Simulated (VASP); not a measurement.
# AlAu (Pm-3m) in VASP: a series of runs

One crystal, AlAu, is run at these levels: PBEsol; tasks: single point, relaxation of cell and atoms.

All numbers are computed with VASP 6.6.1; they aren't measurements. Logs are shortened: lines on timing, memory, paths and dates and some standing lists are left out, and cuts for length are marked.

## (1) The cell of the first run

Symmetry: Pm-3m, No. 221, cubic system. The conventional cell has a = 3.177 Å, b = 3.177 Å, c = 3.177 Å, α = 90.00°, β = 90.00°, γ = 90.00°. Around Al (site symmetry m-3m) lie 8 Au at 2.75 Å. Around Au (site symmetry m-3m) lie 8 Al at 2.75 Å.

The cell comes from a database or a generator and needn't be the stable form of this composition.

## (2) Single point, PBEsol (cell and atoms relaxed tightly for phonons)

INCAR reads:

```
PREC = Accurate
ENCUT = 520
EDIFF = 1E-6
ISMEAR = 1
SIGMA = 0.2
LREAL = False
LASPH = True
NELM = 80
ALGO = Fast
ISIF = 2
LWAVE = False
LCHARG = True
GGA = PS
LELF = True
LVHAR = True
NBANDS = 14
```

KPOINTS reads:

```
regular mesh
0
Gamma
  16 16 16
```

POSCAR reads:

```
AlAu
1.0
    3.1773803787      0.0000000000      0.0000000000
    0.0000000000      3.1773803787      0.0000000000
    0.0000000000      0.0000000000      3.1773803787
Al Au
1 1
Direct
    0.0000000000      0.0000000000      0.0000000000
    0.5000000000      0.5000000000      0.5000000000
```

Potentials or basis: VASP PAW PBE potentials, release 64 (Al, Au).

The run is started by

```console
$ cat potpaw_PBE.64/Al/POTCAR potpaw_PBE.64/Au/POTCAR > POTCAR
$ mpirun -np 1 vasp_std > vasp.out
```

OUTCAR:

```text
PREC = Accurate
   ENCUT = 520
   EDIFF = 1E-6
   ISMEAR = 1
   LREAL = False
   LASPH = True
   NELM = 80
   ISIF = 2
   GGA = PS

 ion  position               nearest neighbor table
   1  0.000  0.000  0.000-   2 2.75   2 2.75   2 2.75   2 2.75   2 2.75   2 2.75   2 2.75   2 2.75

   2  0.500  0.500  0.500-   1 2.75   1 2.75   1 2.75   1 2.75   1 2.75   1 2.75   1 2.75   1 2.75

  LATTYP: Found a simple cubic cell.
 ALAT       =     3.1773803787

  Lattice vectors:

 A1 = (   3.1773803787,   0.0000000000,   0.0000000000)
 A2 = (   0.0000000000,   3.1773803787,   0.0000000000)
 A3 = (   0.0000000000,   0.0000000000,   3.1773803787)

Analysis of symmetry for initial positions (statically):
=====================================================================
 Subroutine PRICEL returns:
 Original cell was already a primitive cell.

 Routine SETGRP: Setting up the symmetry group for a
 simple cubic supercell.

 Subroutine GETGRP returns: Found 48 space group operations
[... 9 lines left out ...]

 Routine SETGRP: Setting up the symmetry group for a
 simple cubic supercell.

 Subroutine GETGRP returns: Found 48 space group operations
[... 11 lines left out ...]
                                     Primitive cell

  volume of cell :      32.0780

  direct lattice vectors                    reciprocal lattice vectors
     3.177380379  0.000000000  0.000000000     0.314724673  0.000000000  0.000000000
     0.000000000  3.177380379  0.000000000     0.000000000  0.314724673  0.000000000
     0.000000000  0.000000000  3.177380379     0.000000000  0.000000000  0.314724673

  length of vectors
     3.177380379  3.177380379  3.177380379     0.314724673  0.314724673  0.314724673

  position of ions in fractional coordinates (direct lattice)
     0.000000000  0.000000000  0.000000000
     0.500000000  0.500000000  0.500000000

  ion indices of the primitive-cell ions
   primitive index   ion index
                 1           1
                 2           2

----------------------------------------------------------------------------------------

 KPOINTS: regular mesh

Automatic generation of k-mesh.
 Grid dimensions read from file:
 generate k-points for:   16   16   16

 Generating k-lattice:

  Cartesian coordinates                     Fractional coordinates (reciprocal lattice)
     0.019670292  0.000000000  0.000000000     0.062500000  0.000000000  0.000000000
     0.000000000  0.019670292  0.000000000     0.000000000  0.062500000  0.000000000
     0.000000000  0.000000000  0.019670292     0.000000000  0.000000000  0.062500000

  Length of vectors
     0.019670292  0.019670292  0.019670292

  Shift w.r.t. Gamma in fractional coordinates (k-lattice)
     0.000000000  0.000000000  0.000000000

 Subroutine IBZKPT returns following result:
 ===========================================

 Found    165 irreducible k-points:

 Following reciprocal coordinates:
            Coordinates               Weight
  0.000000  0.000000  0.000000      1.000000
  0.062500  0.000000  0.000000      6.000000
  0.125000  0.000000  0.000000      6.000000
  0.187500  0.000000  0.000000      6.000000
  0.250000  0.000000  0.000000      6.000000
  0.312500  0.000000  0.000000      6.000000
[... 16 lines left out ...]
  0.437500  0.125000  0.000000     24.000000
  0.500000  0.125000  0.000000     12.000000
 [... further k-points ...]
   k-points           NKPTS =    165   k-points in BZ     NKDIM =    165   number of bands    NBANDS=     14
   number of dos      NEDOS =    301   number of ions     NIONS =      2
   total plane-waves  NPLWV =  13824
   dimension x,y,z NGX =    24 NGY =   24 NGZ =   24
   dimension x,y,z NGXF=    48 NGYF=   48 NGZF=   48
   ions per type =               1   1
   NGX,Y,Z   is equivalent  to a cutoff of  12.56, 12.56, 12.56 a.u.
   NGXF,Y,Z  is equivalent  to a cutoff of  25.11, 25.11, 25.11 a.u.
 SYSTEM =  unknown system
   PREC   = accura    normal or accurate (medium, high low for compatibility)
   ISTART =      0    job   : 0-new  1-cont  2-samecut
   ICHARG =      2    charge: 1-file 2-atom 10-const
   ISPIN  =      1    spin polarized calculation?
   LNONCOLLINEAR =      F non collinear calculations
   LSORBIT =      F    spin-orbit coupling
   LASPH  =      T    aspherical Exc in radial PAW
   ENCUT  =  520.0 eV  38.22 Ry    6.18 a.u.   5.91  5.91  5.91*2*pi/ulx,y,z
   NELM   =     80;   NELMIN=  2; NELMDL= -5     # of ELM steps
   EDIFF  = 0.1E-05   stopping-criterion for ELM
   LREAL  =      F    real-space projection
   EDIFFG = 0.1E-04   stopping-criterion for IOM
   NSW    =      0    number of steps for IOM
   IBRION =     -1    ionic relax: 0-MD 1-quasi-New 2-CG
   NFREE  =      0    steps in history (QN), initial steepest desc. (CG)
   ISIF   =      2    stress and relaxation
   ISYM   =      2    0-nonsym 1-usesym 2-fastsym
   POTIM  = 0.5000    time-step for ionic-motion
   TEBEG  =    0.0;   TEEND  =   0.0 temperature during run
   PSTRESS=    0.0 pullay stress
   NELECT =      14.0000    total number of electrons
   NUPDOWN=      -1.0000    fix difference up-down
   EMIN   =  10.00;   EMAX   =-10.00  energy-range for DOS
   EFERMI =   0.00;   METHOD = LEGACY
   ISMEAR =     1;   SIGMA  =   0.20  broadening in eV -4-tet -1-fermi 0-gaus
   EFERMI_NEDOS =   21; number of points for ismear=-14 and -15
   IALGO  =     68    algorithm
   IMIX   =      4    mixing-type and parameters
     AMIX     =   0.40;   BMIX     =  1.00
     AMIX_MAG =   1.60;   BMIX_MAG =  1.00
  volume/ion in A,a.u.               =      16.04       108.24
  Fermi-wavevector in a.u.,A,eV,Ry     =   1.241790  2.346644 20.980774  1.542043
  Thomas-Fermi vector in A             =   2.376173
   LORBIT       =      0    0 simple, 1 ext, 2 COOP (PROOUT), +10 PAW based schemes
   GGA     = PS    functional components
   LHFCALC =     F    Hartree Fock is set to
   AEXX    =    0.0000 exact exchange contribution
   IVDW    =     0    specifies the selected vdW correction
   LEPSILON=     F    determine dielectric tensor
   LRPA    =     F    only Hartree local field effects (RPA)
 non-spin polarized calculation
 RMM-DIIS sequential band-by-band and
 Methfessel and Paxton  Order N= 1 SIGMA  =   0.20
  energy-cutoff  :      520.00
  volume of cell :       32.08
 maximum number of plane-waves:       912
 NGX is ok and might be reduce to    24
   NGX = 11   NGY = 11   NGZ = 11

 number of electron      14.0000003 magnetization

 Free energy of the ion-electron system (eV)
  ---------------------------------------------------
  ext. energy  EPLUGINS =         0.00000000
  ---------------------------------------------------
  free energy    TOTEN  =        -8.59238799 eV

  energy without entropy =       -8.59196707  energy(sigma->0) =       -8.59224768

 E-fermi :  10.1545     XC(G=0): -11.8147

 val. band max:       10.1312776069   @ k =   0.3125   0.3125   0.0625
 cond. band min:      10.1549946138   @ k =   0.1875   0.0625   0.0000
 fundamental gap:      0.0237170069
 Fermi energy:        10.1544645112

 k-point     1 :       0.0000    0.0000    0.0000
  band No.  band energies     occupation
      1      -1.6584      2.00000
      2       3.1951      2.00000
      3       3.1951      2.00000
      4       5.2398      2.00000
      5       5.2398      2.00000
      6       5.2398      2.00000
      7      12.9375     -0.00000
      8      12.9375     -0.00000
      9      12.9375     -0.00000
     10      17.2172      0.00000
     11      17.5853      0.00000
     12      17.5853      0.00000
     13      26.8521      0.00000
     14      26.8540      0.00000

 k-point     2 :       0.0625    0.0000    0.0000
  band No.  band energies     occupation
      1      -1.5922      2.00000
      2       3.2086      2.00000
      3       3.2217      2.00000
      4       5.1962      2.00000
      5       5.1962      2.00000
      6       5.2444      2.00000
      7      12.4052     -0.00000
      8      13.0421     -0.00000
      9      13.0421     -0.00000
     10      17.3754      0.00000
     11      17.5087      0.00000
     12      18.0845      0.00000
     13      26.1550      0.00000
     14      26.1551      0.00000

 k-point     3 :       0.1250    0.0000    0.0000
  band No.  band energies     occupation
      1      -1.3956      2.00000
      2       3.2475      2.00000
      3       3.2945      2.00000
      4       5.0764      2.00000
      5       5.0764      2.00000
      6       5.2576      2.00000
      7      11.2891     -0.00000
      8      13.3451     -0.00000
      9      13.3451     -0.00000
     10      17.2942      0.00000
     11      17.4968      0.00000
     12      19.4524      0.00000
     13      24.9323      0.00000
     14      24.9323      0.00000
[... 324 lines left out ...]
 k-point    23 :       0.4375    0.1250    0.0000
  band No.  band energies     occupation
      1       1.3275      2.00000
      2       2.7599      2.00000
      3       3.6816      2.00000
      4       4.3498      2.00000
      5       4.5616      2.00000
      6       5.2186      2.00000
      7       6.9225      2.00000
      8      14.4720      0.00000
      9      15.7898      0.00000
     10      17.1488      0.00000
     11      18.0226      0.00000
     12      19.0606      0.00000
     13      20.8073      0.00000
     14      22.1761      0.00000

 k-point    24 :       0.5000    0.1250    0.0000
  band No.  band energies     occupation
      1       1.7024      2.00000
      2       2.4543      2.00000
      3       3.6958      2.00000
      4       4.3196      2.00000
      5       4.5813      2.00000
      6       5.2240      2.00000
      7       6.7542      2.00000
      8      14.9806      0.00000
      9      15.3768      0.00000
     10      17.7741      0.00000
     11      17.9413      0.00000
     12      18.2114      0.00000
     13      21.2167      0.00000
     14      21.6645      0.00000

 [... further k-points ...]
[... 5 lines left out ...]
  --------------------------------------------------------------------------------------
  -------------------------------------------------------------------------------------
  Total       -0.0304468     -0.0304468     -0.0304468      0.0000000      0.0000000     -0.0000000
  in kB       -1.5207019     -1.5207019     -1.5207019      0.0000000      0.0000000     -0.0000000
  external PRESSURE =      -1.5207019 kB  Pullay stress =       0.0000000 kB

 VOLUME and BASIS-vectors are now :
 -----------------------------------------------------------------------------
  energy-cutoff  :      520.00
  volume of cell :       32.08
      direct lattice vectors                 reciprocal lattice vectors
     3.177380379  0.000000000  0.000000000     0.314724673  0.000000000  0.000000000
     0.000000000  3.177380379  0.000000000     0.000000000  0.314724673  0.000000000
     0.000000000  0.000000000  3.177380379     0.000000000  0.000000000  0.314724673

 POSITION                                       TOTAL-FORCE (eV/Angst)
 -----------------------------------------------------------------------------------
      0.00000      0.00000      0.00000         0.000000      0.000000      0.000000
      1.58869      1.58869      1.58869         0.000000      0.000000      0.000000
 -----------------------------------------------------------------------------------
    total drift:                                0.000000     -0.000000     -0.000000

  FREE ENERGIE OF THE ION-ELECTRON SYSTEM (eV)
  ---------------------------------------------------
  free  energy   TOTEN  =        -8.5923879913 eV

  energy  without entropy=       -8.5919670683  energy(sigma->0) =       -8.59224768
```

Run time: 24 s. Hardware: 1 thread of Intel Xeon Platinum 8488C (Sapphire Rapids), shared host; peak memory 0.2 GiB.

Results:

| Quantity | Value |
| --- | --- |
| Free energy | -8.5924 eV |
| Pressure | -0.2 GPa |
| Band gap on the k mesh | none (metal or under the smearing width) |

Levels at points of the mesh, in eV from the Fermi level:
```tsv
k point	band 3	band 4	band 5	band 6	band 7	band 8	band 9	band 10	band 11	band 12
(0.00, 0.00, 0.00)	-6.96	-4.91	-4.91	-4.91	2.78	2.78	2.78	7.06	7.43	7.43
(0.50, 0.00, 0.00)	-6.58	-5.87	-5.87	-4.79	-3.41	5.60	7.27	7.27	8.18	8.18
(0.50, 0.50, 0.00)	-5.64	-5.64	-4.01	-3.75	-3.75	-1.33	0.87	7.30	10.87	10.87
(0.50, 0.50, 0.50)	-7.50	-3.96	-3.96	-0.36	0.73	0.73	0.73	2.23	3.70	3.70
```

Caveat: the PAW data sets were made with another functional, which shifts forces and pressure a little. The run has no spin-orbit coupling, so splittings on Au are missing.

## (3) Relaxation of cell and atoms, PBEsol (cell and atoms relaxed tightly for phonons)

INCAR reads:

```
PREC     = Accurate       # precision mode
ENCUT    = 600            # plane-wave cutoff, eV
EDIFF    = 1E-6           # SCF threshold, eV
ISMEAR   = 1              # smearing method
SIGMA    = 0.2            # smearing width, eV
LREAL    = False          # projectors in reciprocal space
LASPH    = True           # aspherical terms in the spheres
NELM     = 60             # most SCF steps
ALGO     = Fast           # electronic algorithm
ISIF     = 3              # what is computed and relaxed
LWAVE    = False          # write WAVECAR
LCHARG   = False          # write CHGCAR
GGA      = PS             # functional
IBRION   = 2              # ionic algorithm
NSW      = 80             # ionic steps
EDIFFG   = -0.001         # ionic threshold
```

KPOINTS reads:

```
Automatic mesh
0
Gamma
  16 16 16
```

POSCAR reads:

```
AlAu
1.0
    3.1770188961      0.0000000000      0.0000000000
    0.0000000000      3.1770188961      0.0000000000
    0.0000000000      0.0000000000      3.1770188961
Al Au
1 1
Direct
    0.0000000000      0.0000000000      0.0000000000
    0.5000000000      0.5000000000      0.5000000000
```

Potentials or basis: VASP PAW PBE potentials, release 64 (Al, Au).

The run is started by

```console
$ cat potpaw_PBE.64/Al/POTCAR potpaw_PBE.64/Au/POTCAR > POTCAR
$ mpirun -np 1 vasp_std > vasp.out
```

It took 39 s on 1 thread of Intel Xeon Platinum 8488C (Sapphire Rapids), shared host; peak memory 0.22 GiB.

The run converged. Its results:

```yaml
Free_energy: -8.5923 eV
Pressure_after_relaxing: 0.0 GPa
Band_gap_on_the_k_mesh: none (metal or under the smearing width)
```

Final structure:
```cif
data_structure
_symmetry_space_group_name_H-M 'P 1'
_symmetry_Int_Tables_number 1
_cell_length_a 3.1770
_cell_length_b 3.1770
_cell_length_c 3.1770
_cell_angle_alpha 90.000
_cell_angle_beta 90.000
_cell_angle_gamma 90.000
_cell_volume 32.07
loop_
_atom_site_label
_atom_site_type_symbol
_atom_site_fract_x
_atom_site_fract_y
_atom_site_fract_z
_atom_site_occupancy
Al1 Al 0.00000 0.00000 0.00000 1
Au1 Au 0.50000 0.50000 0.50000 1
```

Levels at points of the mesh, in eV from the Fermi level:
```
           k point  band 3  band 4  band 5  band 6  band 7  band 8  band 9  band 10  band 11
(0.00, 0.00, 0.00)   -6.96   -4.92   -4.92   -4.92    2.78    2.78    2.78     7.07     7.43
(0.50, 0.00, 0.00)   -6.58   -5.87   -5.87   -4.79   -3.41    5.60    7.27     7.27     8.18
(0.50, 0.50, 0.00)   -5.64   -5.64   -4.01   -3.75   -3.75   -1.33    0.87     7.30    10.87
(0.50, 0.50, 0.50)   -7.51   -3.96   -3.96   -0.36    0.73    0.73    0.73     2.24     3.70
```

Caveat: the relaxation stopped at its first step, so nothing moved; the PAW data sets were made with another functional, which shifts forces and pressure a little. The run has no spin-orbit coupling, so splittings on Au are missing.
